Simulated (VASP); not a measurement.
# YbCdCu4 (F-43m) in VASP: single point with r2SCAN

Aim: the single point of YbCdCu4 with r2SCAN.

Program: VASP 6.6.1. These are calculated values, not measurements. Logs are shortened: lines on timing, memory, paths and dates and some standing lists are left out, and cuts for length are marked.

### 1 The structure

Symmetry: F-43m, No. 216, cubic system. The conventional cell has a = 7.080 Å, b = 7.080 Å, c = 7.080 Å, α = 90.00°, β = 90.00°, γ = 90.00°. Cu (site symmetry 3m) has 6 Cu at 2.49 to 2.52 Å as nearest neighbours. Around Cd (site symmetry -43m) lie 12 Cu at 2.93 Å and 4 Yb at 3.07 Å. Around Yb (site symmetry -43m) lie 12 Cu at 2.94 Å and 4 Cd at 3.07 Å.

### 2 Single point, r2SCAN

POSCAR reads:

```
YbCdCu4
1.0
    0.0000000000      3.5401850000      3.5401850000
    3.5401850000      0.0000000000      3.5401850000
    3.5401850000      3.5401850000      0.0000000000
Cu Cd Yb
4 1 1
Direct
    0.3741300000      0.3741300000      0.3741300000
    0.8776100000      0.3741300000      0.3741300000
    0.3741300000      0.3741300000      0.8776100000
    0.3741300000      0.8776100000      0.3741300000
    0.0000000000      0.0000000000      0.0000000000
    0.7500000000      0.7500000000      0.7500000000
```

INCAR.step1 reads:

```
SYSTEM = YbCdCu4
PREC = Accurate
ENCUT = 520
ISMEAR = -1
SIGMA = 0.1
LREAL = .False.
LASPH = .True.
NELM = 100
NBANDS = 49
GGA = PE
ALGO = Normal
EDIFF = 1E-4
LWAVE = .True.
LCHARG = .False.
```

INCAR.step2 reads:

```
SYSTEM = YbCdCu4
PREC = Accurate
ENCUT = 520
EDIFF = 1E-7
ISMEAR = -1
SIGMA = 0.1
LREAL = .False.
LASPH = .True.
NELM = 100
ALGO = Normal
ISIF = 2
LWAVE = .False.
LCHARG = .False.
METAGGA = R2SCAN
LMIXTAU = .True.
NBANDS = 49
ISTART = 1
```

KPOINTS reads:

```
regular mesh
0
Gamma
  6 6 6
  0 0 0
```

Potentials or basis: VASP PAW PBE potentials, release 64 (Cu, Cd, Yb).

Run with:

```
$ cat potpaw_PBE.64/Cu/POTCAR potpaw_PBE.64/Cd/POTCAR potpaw_PBE.64/Yb/POTCAR > POTCAR
$ cp INCAR.step1 INCAR
$ mpirun -np 1 vasp_std > vasp.out
$ cp INCAR.step2 INCAR
$ mpirun -np 1 vasp_std > vasp.out
```

OUTCAR:

```text
SYSTEM = YbCdCu4
   PREC = Accurate
   ENCUT = 520
   EDIFF = 1E-7
   ISMEAR = -1
   LREAL = .False.
   LASPH = .True.
   NELM = 100
   ISIF = 2
   METAGGA = R2SCAN
   ISTART = 1

 ion  position               nearest neighbor table
   1  0.374  0.374  0.374-   2 2.49   3 2.49   4 2.49   2 2.52   4 2.52   3 2.52   5 2.93   5 2.93
                             5 2.93   6 2.94   6 2.94   6 2.94
   2  0.878  0.374  0.374-   1 2.49   3 2.49   4 2.49   4 2.52   3 2.52   1 2.52   5 2.93   5 2.93
                             5 2.93   6 2.94   6 2.94   6 2.94
   3  0.374  0.374  0.878-   1 2.49   2 2.49   4 2.49   4 2.52   2 2.52   1 2.52   5 2.93   5 2.93
                             5 2.93   6 2.94   6 2.94   6 2.94
   4  0.374  0.878  0.374-   1 2.49   2 2.49   3 2.49   2 2.52   3 2.52   1 2.52   5 2.93   5 2.93
                             5 2.93   6 2.94   6 2.94   6 2.94
   5  0.000  0.000  0.000-   2 2.93   3 2.93   4 2.93   1 2.93   2 2.93   4 2.93   1 2.93   2 2.93
                             3 2.93   1 2.93   3 2.93   4 2.93   6 3.07   6 3.07   6 3.07   6 3.07
   6  0.750  0.750  0.750-   1 2.94   3 2.94   4 2.94   1 2.94   2 2.94   3 2.94   1 2.94   2 2.94
                             4 2.94   2 2.94   3 2.94   4 2.94   5 3.07   5 3.07   5 3.07   5 3.07

  LATTYP: Found a face centered cubic cell.
 ALAT       =     7.0803700000

  Lattice vectors:

 A1 = (   0.0000000000,   3.5401850000,   3.5401850000)
 A2 = (   3.5401850000,   0.0000000000,   3.5401850000)
 A3 = (   3.5401850000,   3.5401850000,   0.0000000000)

Analysis of symmetry for initial positions (statically):
=====================================================================
 Subroutine PRICEL returns:
 Original cell was already a primitive cell.

 Routine SETGRP: Setting up the symmetry group for a
 face centered cubic supercell.

 Subroutine GETGRP returns: Found 24 space group operations
 (whereof 24 operations were pure point group operations)
 out of a pool of 48 trial point group operations.

The static configuration has the point symmetry T_d .

Analysis of symmetry for dynamics (positions and initial velocities):
=====================================================================
 Subroutine PRICEL returns:
 Original cell was already a primitive cell.

 Routine SETGRP: Setting up the symmetry group for a
 face centered cubic supercell.

 Subroutine GETGRP returns: Found 24 space group operations
 (whereof 24 operations were pure point group operations)
 out of a pool of 48 trial point group operations.

The dynamic configuration has the point symmetry T_d .

 Subroutine INISYM returns: Found 24 space group operations
 (whereof 24 operations are pure point group operations),
 and found     1 'primitive' translations

----------------------------------------------------------------------------------------

[... 102 lines left out ...]
   NELECT =      80.0000    total number of electrons
   NUPDOWN=      -1.0000    fix difference up-down
   EMIN   =  10.00;   EMAX   =-10.00  energy-range for DOS
   EFERMI =   0.00;   METHOD = LEGACY
   ISMEAR =    -1;   SIGMA  =   0.10  broadening in eV -4-tet -1-fermi 0-gaus
   EFERMI_NEDOS =   21; number of points for ismear=-14 and -15
   IALGO  =     38    algorithm
   IMIX   =      4    mixing-type and parameters
     AMIX     =   0.40;   BMIX     =  1.00
     AMIX_MAG =   1.60;   BMIX_MAG =  1.00
  volume/ion in A,a.u.               =      14.79        99.81
  Fermi-wavevector in a.u.,A,eV,Ry     =   1.581499  2.988599 34.030055  2.501138
  Thomas-Fermi vector in A             =   2.681565
   LORBIT       =      0    0 simple, 1 ext, 2 COOP (PROOUT), +10 PAW based schemes
   METAGGA = R2SCAN    functional components
   LHFCALC =     F    Hartree Fock is set to
   AEXX    =    0.0000 exact exchange contribution
   IVDW    =     0    specifies the selected vdW correction
   LEPSILON=     F    determine dielectric tensor
   LRPA    =     F    only Hartree local field effects (RPA)
 non-spin polarized calculation
  energy-cutoff  :      520.00
  volume of cell :       88.74
 maximum number of plane-waves:      2421
 NGX is ok and might be reduce to    40
   NGX = 19   NGY = 19   NGZ = 19

 number of electron      80.0000028 magnetization

 Free energy of the ion-electron system (eV)
  ---------------------------------------------------
  ext. energy  EPLUGINS =         0.00000000
  ---------------------------------------------------
  free energy    TOTEN  =      -100.21505470 eV

  energy without entropy =     -100.01349035  energy(sigma->0) =     -100.11427252

 E-fermi :   5.4753     XC(G=0): -13.2528

 val. band max:        5.4685466794   @ k =   0.5000   0.1667   0.0000
 cond. band min:       5.4839756284   @ k =   0.0000   0.0000   0.0000
 fundamental gap:      0.0154289490
 Fermi energy:         5.4753009810

 k-point     1 :       0.0000    0.0000    0.0000
  band No.  band energies     occupation
      1     -47.5338      2.00000
      2     -19.2373      2.00000
      3     -19.2372      2.00000
      4     -19.2372      2.00000
      5      -3.6545      2.00000
      6      -3.6545      2.00000
[... 821 lines left out ...]
     48      13.2435      0.00000
     49      13.9751      0.00000

------------------------ aborting loop because EDIFF is reached ----------------------------------------

  FORCE on cell =-STRESS in cart. coord.  units (eV):
  Direction    XX          YY          ZZ          XY          YZ          ZX
  --------------------------------------------------------------------------------------
  -------------------------------------------------------------------------------------
  Total        1.6019484      1.6019484      1.6019484     -0.0000000      0.0000000     -0.0000000
  in kB       28.9235269     28.9235269     28.9235269     -0.0000000      0.0000000     -0.0000000
  external PRESSURE =      28.9235269 kB  Pullay stress =       0.0000000 kB

 VOLUME and BASIS-vectors are now :
 -----------------------------------------------------------------------------
  energy-cutoff  :      520.00
  volume of cell :       88.74
      direct lattice vectors                 reciprocal lattice vectors
     0.000000000  3.540185000  3.540185000    -0.141235557  0.141235557  0.141235557
     3.540185000  0.000000000  3.540185000     0.141235557 -0.141235557  0.141235557
     3.540185000  3.540185000  0.000000000     0.141235557  0.141235557 -0.141235557

 POSITION                                       TOTAL-FORCE (eV/Angst)
 -----------------------------------------------------------------------------------
      2.64898      2.64898      2.64898         0.020972      0.020972      0.020972
      2.64898      4.43139      4.43139         0.020972     -0.020972     -0.020972
      4.43139      4.43139      2.64898        -0.020972     -0.020972      0.020972
      4.43139      2.64898      4.43139        -0.020972      0.020972     -0.020972
      0.00000      0.00000      0.00000        -0.000000     -0.000000     -0.000000
      5.31028      5.31028      5.31028        -0.000000     -0.000000     -0.000000
 -----------------------------------------------------------------------------------
    total drift:                                0.000007      0.000007      0.000008

  FREE ENERGIE OF THE ION-ELECTRON SYSTEM (eV)
  ---------------------------------------------------
  free  energy   TOTEN  =      -100.2150546969 eV

  energy  without entropy=     -100.0134903491  energy(sigma->0) =     -100.11427252
```

It took 9.1 min on 1 thread of Intel Xeon Platinum 8488C (Sapphire Rapids), shared host; peak memory 0.31 GiB.

What came out:

```
Free energy            : -100.2151 eV
Pressure               : 2.9 GPa
Largest force          : 0.036 eV/Å
Band gap on the k mesh : none (metal or under the smearing width)
```

Forces in eV/Å, atoms in the order of the input:
```
Cu   0.021  0.021  0.021
Cu   0.021 -0.021 -0.021
Cu  -0.021 -0.021  0.021
Cu  -0.021  0.021 -0.021
Cd   0.000  0.000  0.000
Yb   0.000  0.000  0.000
```

Caveat: the PAW data sets were made with another functional, which shifts forces and pressure a little; without U or exact exchange the f levels are misplaced, which can shift volumes.
